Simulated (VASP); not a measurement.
# Si (C2/m) in VASP: notebook

Si is run at these levels: LDA; tasks: single point.

All numbers are computed with VASP 6.6.1; they aren't measurements. Logs are shortened: lines on timing, memory, paths and dates and some standing lists are left out, and cuts for length are marked.

### 1 The cell of the first run

Symmetry: C2/m, No. 12, monoclinic system. Conventional cell: a = 4.522 Å, b = 2.608 Å, c = 2.473 Å, α = 90.00°, β = 95.01°, γ = 90.00°. Si (site symmetry 2/m) has 8 Si at 2.47 to 2.61 Å within 3.3 Å.

### 2 Single point, LDA (strain +0.0875 x Voigt [0, 0, 0, 1, 0, 0])

Input file INCAR:

```
SYSTEM = Si
ALGO = Normal
EDIFF = 1E-7
ENCUT = 520
GGA = CA
ISIF = 2
ISMEAR = 0
LASPH = .TRUE.
LCHARG = .TRUE.
LELF = .TRUE.
LREAL = .FALSE.
LVHAR = .TRUE.
LWAVE = .FALSE.
NBANDS = 8
NELM = 100
PREC = Accurate
SIGMA = 0.15
```

Input file KPOINTS:

```
k-points
0
G
  24 24 24
  0 0 0
```

Input file POSCAR:

```
Si
1.0
    2.6084913958      0.0000000000      0.0000000000
   -1.3042456979      2.2590198143      0.0988321169
    0.0000000000      0.1080958052      2.4707612611
Si
1
Direct
    0.0000000000      0.0000000000      0.0000000000
```

Potentials or basis: VASP PAW LDA potentials, release 64 (Si).

On the command line:

```console
> cat potpaw_LDA.64/Si/POTCAR > POTCAR
> mpirun -np 1 vasp_std > vasp.out
```

OUTCAR:

```text
SYSTEM = Si
   EDIFF = 1E-7
   ENCUT = 520
   GGA = CA
   ISIF = 2
   ISMEAR = 0
   LASPH = .TRUE.
   LREAL = .FALSE.
   NELM = 100
   PREC = Accurate

 ion  position               nearest neighbor table
   1  0.000  0.000  0.000-

  LATTYP: Found a base centered monoclinic cell.
 ALAT       =     4.5223614666
 B/A-ratio  =     0.5767985189
 C/A-ratio  =     0.5468657790
 COS(beta)  =    -0.0873328395

  Lattice vectors:

 A1 = (  -1.3042456979,  -2.2590198143,  -0.0988321169)
 A2 = (   1.3042456979,  -2.2590198143,  -0.0988321169)
 A3 = (   0.0000000000,   0.1080958052,   2.4707612611)

Analysis of symmetry for initial positions (statically):
=====================================================================
 Subroutine PRICEL returns:
 Original cell was already a primitive cell.

 Routine SETGRP: Setting up the symmetry group for a
 base centered monoclinic supercell.

 Subroutine GETGRP returns: Found  4 space group operations
 (whereof  4 operations were pure point group operations)
 out of a pool of  4 trial point group operations.

The static configuration has the point symmetry C_2h.

Analysis of symmetry for dynamics (positions and initial velocities):
=====================================================================
 Subroutine PRICEL returns:
 Original cell was already a primitive cell.

 Routine SETGRP: Setting up the symmetry group for a
 base centered monoclinic supercell.

 Subroutine GETGRP returns: Found  4 space group operations
 (whereof  4 operations were pure point group operations)
 out of a pool of  4 trial point group operations.

The dynamic configuration has the point symmetry C_2h.

 Subroutine INISYM returns: Found  4 space group operations
 (whereof  4 operations are pure point group operations),
 and found     1 'primitive' translations

----------------------------------------------------------------------------------------

                                     Primitive cell

  volume of cell :      14.5314

  direct lattice vectors                    reciprocal lattice vectors
     2.608491396  0.000000000  0.000000000     0.383363350  0.221759395 -0.009701974
    -1.304245698  2.259019814  0.098832117     0.000000000  0.443518789 -0.019403947
     0.000000000  0.108095805  2.470761261     0.000000000 -0.017741051  0.405509731
[... 75 lines left out ...]
   ICHARG =      2    charge: 1-file 2-atom 10-const
   ISPIN  =      1    spin polarized calculation?
   LNONCOLLINEAR =      F non collinear calculations
   LSORBIT =      F    spin-orbit coupling
   LASPH  =      T    aspherical Exc in radial PAW
   ENCUT  =  520.0 eV  38.22 Ry    6.18 a.u.   4.85  4.85  4.60*2*pi/ulx,y,z
   NELM   =    100;   NELMIN=  2; NELMDL= -5     # of ELM steps
   EDIFF  = 0.1E-06   stopping-criterion for ELM
   LREAL  =      F    real-space projection
   EDIFFG = 0.1E-05   stopping-criterion for IOM
   NSW    =      0    number of steps for IOM
   IBRION =     -1    ionic relax: 0-MD 1-quasi-New 2-CG
   NFREE  =      0    steps in history (QN), initial steepest desc. (CG)
   ISIF   =      2    stress and relaxation
   ISYM   =      2    0-nonsym 1-usesym 2-fastsym
   POTIM  = 0.5000    time-step for ionic-motion
   TEBEG  =    0.0;   TEEND  =   0.0 temperature during run
   PSTRESS=    0.0 pullay stress
   NELECT =       4.0000    total number of electrons
   NUPDOWN=      -1.0000    fix difference up-down
   EMIN   =  10.00;   EMAX   =-10.00  energy-range for DOS
   EFERMI =   0.00;   METHOD = LEGACY
   ISMEAR =     0;   SIGMA  =   0.15  broadening in eV -4-tet -1-fermi 0-gaus
   EFERMI_NEDOS =   21; number of points for ismear=-14 and -15
   IALGO  =     38    algorithm
   IMIX   =      4    mixing-type and parameters
     AMIX     =   0.40;   BMIX     =  1.00
     AMIX_MAG =   1.60;   BMIX_MAG =  1.00
  volume/ion in A,a.u.               =      14.53        98.06
  Fermi-wavevector in a.u.,A,eV,Ry     =   1.064941  2.012446 15.430350  1.134099
  Thomas-Fermi vector in A             =   2.200476
   LORBIT       =      0    0 simple, 1 ext, 2 COOP (PROOUT), +10 PAW based schemes
   GGA     = CA    functional components
   LHFCALC =     F    Hartree Fock is set to
   AEXX    =    0.0000 exact exchange contribution
   IVDW    =     0    specifies the selected vdW correction
   LEPSILON=     F    determine dielectric tensor
   LRPA    =     F    only Hartree local field effects (RPA)
 non-spin polarized calculation
 Gauss-broadening in eV      SIGMA  =   0.15
  energy-cutoff  :      520.00
  volume of cell :       14.53
 maximum number of plane-waves:       403
   NGX =  9   NGY =  9   NGZ =  9

 number of electron       4.0000000 magnetization

 Free energy of the ion-electron system (eV)
  ---------------------------------------------------
  ext. energy  EPLUGINS =         0.00000000
  ---------------------------------------------------
  free energy    TOTEN  =        -5.71332166 eV

  energy without entropy =       -5.70902700  energy(sigma->0) =       -5.71117433

 E-fermi :   9.7871     XC(G=0): -11.1898

 val. band max:        9.7866760488   @ k =   0.1250   0.0833   0.2500
 cond. band min:       9.7902497904   @ k =   0.1667  -0.4583   0.3750
 fundamental gap:      0.0035737416
 Fermi energy:         9.7871200297

 k-point     1 :       0.0000    0.0000    0.0000
  band No.  band energies     occupation
      1      -4.3934      2.00000
      2      17.3565      0.00000
      3      17.6443      0.00000
      4      20.2385      0.00000
      5      20.3200      0.00000
      6      22.1416      0.00000
      7      22.2078      0.00000
      8      27.7212      0.00000
[... 243 lines left out ...]
 k-point    24 :       0.4167    0.0417    0.0000
  band No.  band energies     occupation
      1       0.9617      2.00000
      2       4.4488      2.00000
      3      14.1823      0.00000
      4      17.5099      0.00000
      5      21.7304      0.00000
      6      25.2933      0.00000
      7      26.3933      0.00000
      8      29.9150      0.00000

 [... further k-points ...]
[... 5 lines left out ...]
  --------------------------------------------------------------------------------------
  -------------------------------------------------------------------------------------
  Total        0.0127737      0.1141089     -0.0820255      0.0000000     -0.5523789      0.0000000
  in kB        1.4083789     12.5811929     -9.0438071      0.0000000    -60.9031160      0.0000000
  external PRESSURE =       1.6485882 kB  Pullay stress =       0.0000000 kB

 VOLUME and BASIS-vectors are now :
 -----------------------------------------------------------------------------
  energy-cutoff  :      520.00
  volume of cell :       14.53
      direct lattice vectors                 reciprocal lattice vectors
     2.608491396  0.000000000  0.000000000     0.383363350  0.221759395 -0.009701974
    -1.304245698  2.259019814  0.098832117     0.000000000  0.443518789 -0.019403947
     0.000000000  0.108095805  2.470761261     0.000000000 -0.017741051  0.405509731

 POSITION                                       TOTAL-FORCE (eV/Angst)
 -----------------------------------------------------------------------------------
      0.00000      0.00000      0.00000         0.000000      0.000000      0.000000
 -----------------------------------------------------------------------------------
    total drift:                                0.000000      0.000000      0.000000

  FREE ENERGIE OF THE ION-ELECTRON SYSTEM (eV)
  ---------------------------------------------------
  free  energy   TOTEN  =        -5.7133216587 eV

  energy  without entropy=       -5.7090269951  energy(sigma->0) =       -5.71117433
```

OSZICAR:

```text
N       E                     dE             d eps       ncg     rms          rms(c)
DAV:   1    -0.299817251236E+01   -0.29982E+01   -0.18087E+03 62912   0.381E+02
DAV:   2    -0.571067687107E+01   -0.27125E+01   -0.25885E+01 84632   0.310E+01
DAV:   3    -0.572880197441E+01   -0.18125E-01   -0.18106E-01 66704   0.265E+00
DAV:   4    -0.572882424879E+01   -0.22274E-04   -0.22273E-04 95224   0.100E-01
DAV:   5    -0.572882425534E+01   -0.65428E-08   -0.75726E-08 67152   0.102E-03    0.313E+00
DAV:   6    -0.571917366592E+01    0.96506E-02   -0.21245E-03 69880   0.202E-01    0.177E+00
DAV:   7    -0.571336738041E+01    0.58063E-02   -0.41396E-03 69912   0.288E-01    0.133E-01
DAV:   8    -0.571332212856E+01    0.45252E-04   -0.11289E-04 83008   0.586E-02    0.116E-02
DAV:   9    -0.571332188863E+01    0.23993E-06   -0.26869E-06 76240   0.131E-02    0.719E-03
DAV:  10    -0.571332165840E+01    0.23023E-06   -0.71214E-07 82104   0.352E-03    0.166E-03
DAV:  11    -0.571332165865E+01   -0.24943E-09   -0.20523E-08 39352   0.108E-03
   1 F= -.57133217E+01 E0= -.57111743E+01  d E =-.429466E-02
```

stdout:

```text
POSCAR found type information on POSCAR Si
 POSCAR found :  1 types and       1 ions
 scaLAPACK will be used
 LDA part: xc-table for (Slater(with rela. corr.)+CA(PZ))
 , standard interpolation
 POSCAR, INCAR and KPOINTS ok, starting setup
 FFT: planning ... GRIDC
 FFT: planning ... GRID_SOFT
 FFT: planning ... GRID
 WAVECAR not read
 entering main loop
```

Wall time 2.9 min (1 thread of Intel Xeon 6975P-C (Granite Rapids), shared host); peak memory 0.42 GiB.

What came out:

```yaml
Free_energy: -5.7133 eV
Pressure: 0.2 GPa
Band_gap_on_the_k_mesh: zero (band 2 reaches 17.36 eV, above the bottom of band 3 at 5.22 eV)
```

Stress tensor (GPa, compression positive):
```
 0.14  0.00  0.00
 0.00  1.26 -6.09
 0.00 -6.09 -0.90
```

Caveat: the cell differs from its parent crystal (strain +0.0875 x Voigt [0, 0, 0, 1, 0, 0]).

### 3 Single point, LDA (strain +0.0625 x Voigt [0, 0, 0, 1, 0, 0])

Input file INCAR:

```
PREC     = Accurate       # precision mode
ENCUT    = 520            # plane-wave cutoff, eV
EDIFF    = 1E-7           # SCF threshold, eV
ISMEAR   = 0              # smearing method
SIGMA    = 0.15           # smearing width, eV
LREAL    = False          # projectors in reciprocal space
LASPH    = True           # aspherical terms in the spheres
NELM     = 100            # most SCF steps
ALGO     = Normal         # electronic algorithm
ISIF     = 2              # what is computed and relaxed
LWAVE    = False          # write WAVECAR
LCHARG   = False          # write CHGCAR
GGA      = CA             # functional
NBANDS   = 8              # bands
```

Input file KPOINTS:

```
regular mesh
0
Gamma
  24 24 24
```

Input file POSCAR:

```
Si
1.0
    2.6084913958      0.0000000000      0.0000000000
   -1.3042456979      2.2590198143      0.0705943692
    0.0000000000      0.0772112894      2.4707612611
Si
1
Direct
    0.0000000000      0.0000000000      0.0000000000
```

Potentials or basis: VASP PAW LDA potentials, release 64 (Si).

On the command line:

```console
> cat potpaw_LDA.64/Si/POTCAR > POTCAR
> mpirun -np 1 vasp_std > vasp.out
```

Wall time 2.9 min (1 thread of Intel Xeon 6975P-C (Granite Rapids), shared host); peak memory 0.42 GiB.

It converged, with:

```yaml
Free_energy: -5.7255 eV
Pressure: 0.1 GPa
Band_gap_on_the_k_mesh: zero (band 2 reaches 17.29 eV, above the bottom of band 3 at 5.20 eV)
```

Stress tensor (GPa, compression positive):
```
 0.47  0.00  0.00
 0.00  1.07 -4.57
 0.00 -4.57 -1.12
```

Levels at points of the mesh, in eV from the Fermi level:
```tsv
k point	band 1	band 2	band 3	band 4	band 5
(0.00, 0.00, 0.00)	-14.18	7.51	7.81	10.43	10.47
(0.50, 0.00, 0.00)	-7.60	-6.83	5.23	6.62	12.58
(0.00, 0.50, 0.00)	-7.58	-6.82	5.20	6.57	12.31
(0.00, 0.00, 0.50)	-9.32	-7.25	13.68	13.86	14.78
(0.50, 0.00, 0.50)	-3.11	-1.99	-1.96	1.51	8.62
(0.00, 0.50, 0.50)	-3.35	-2.12	-1.69	1.65	8.79
```

Caveat: the cell differs from its parent crystal (strain +0.0625 x Voigt [0, 0, 0, 1, 0, 0]).
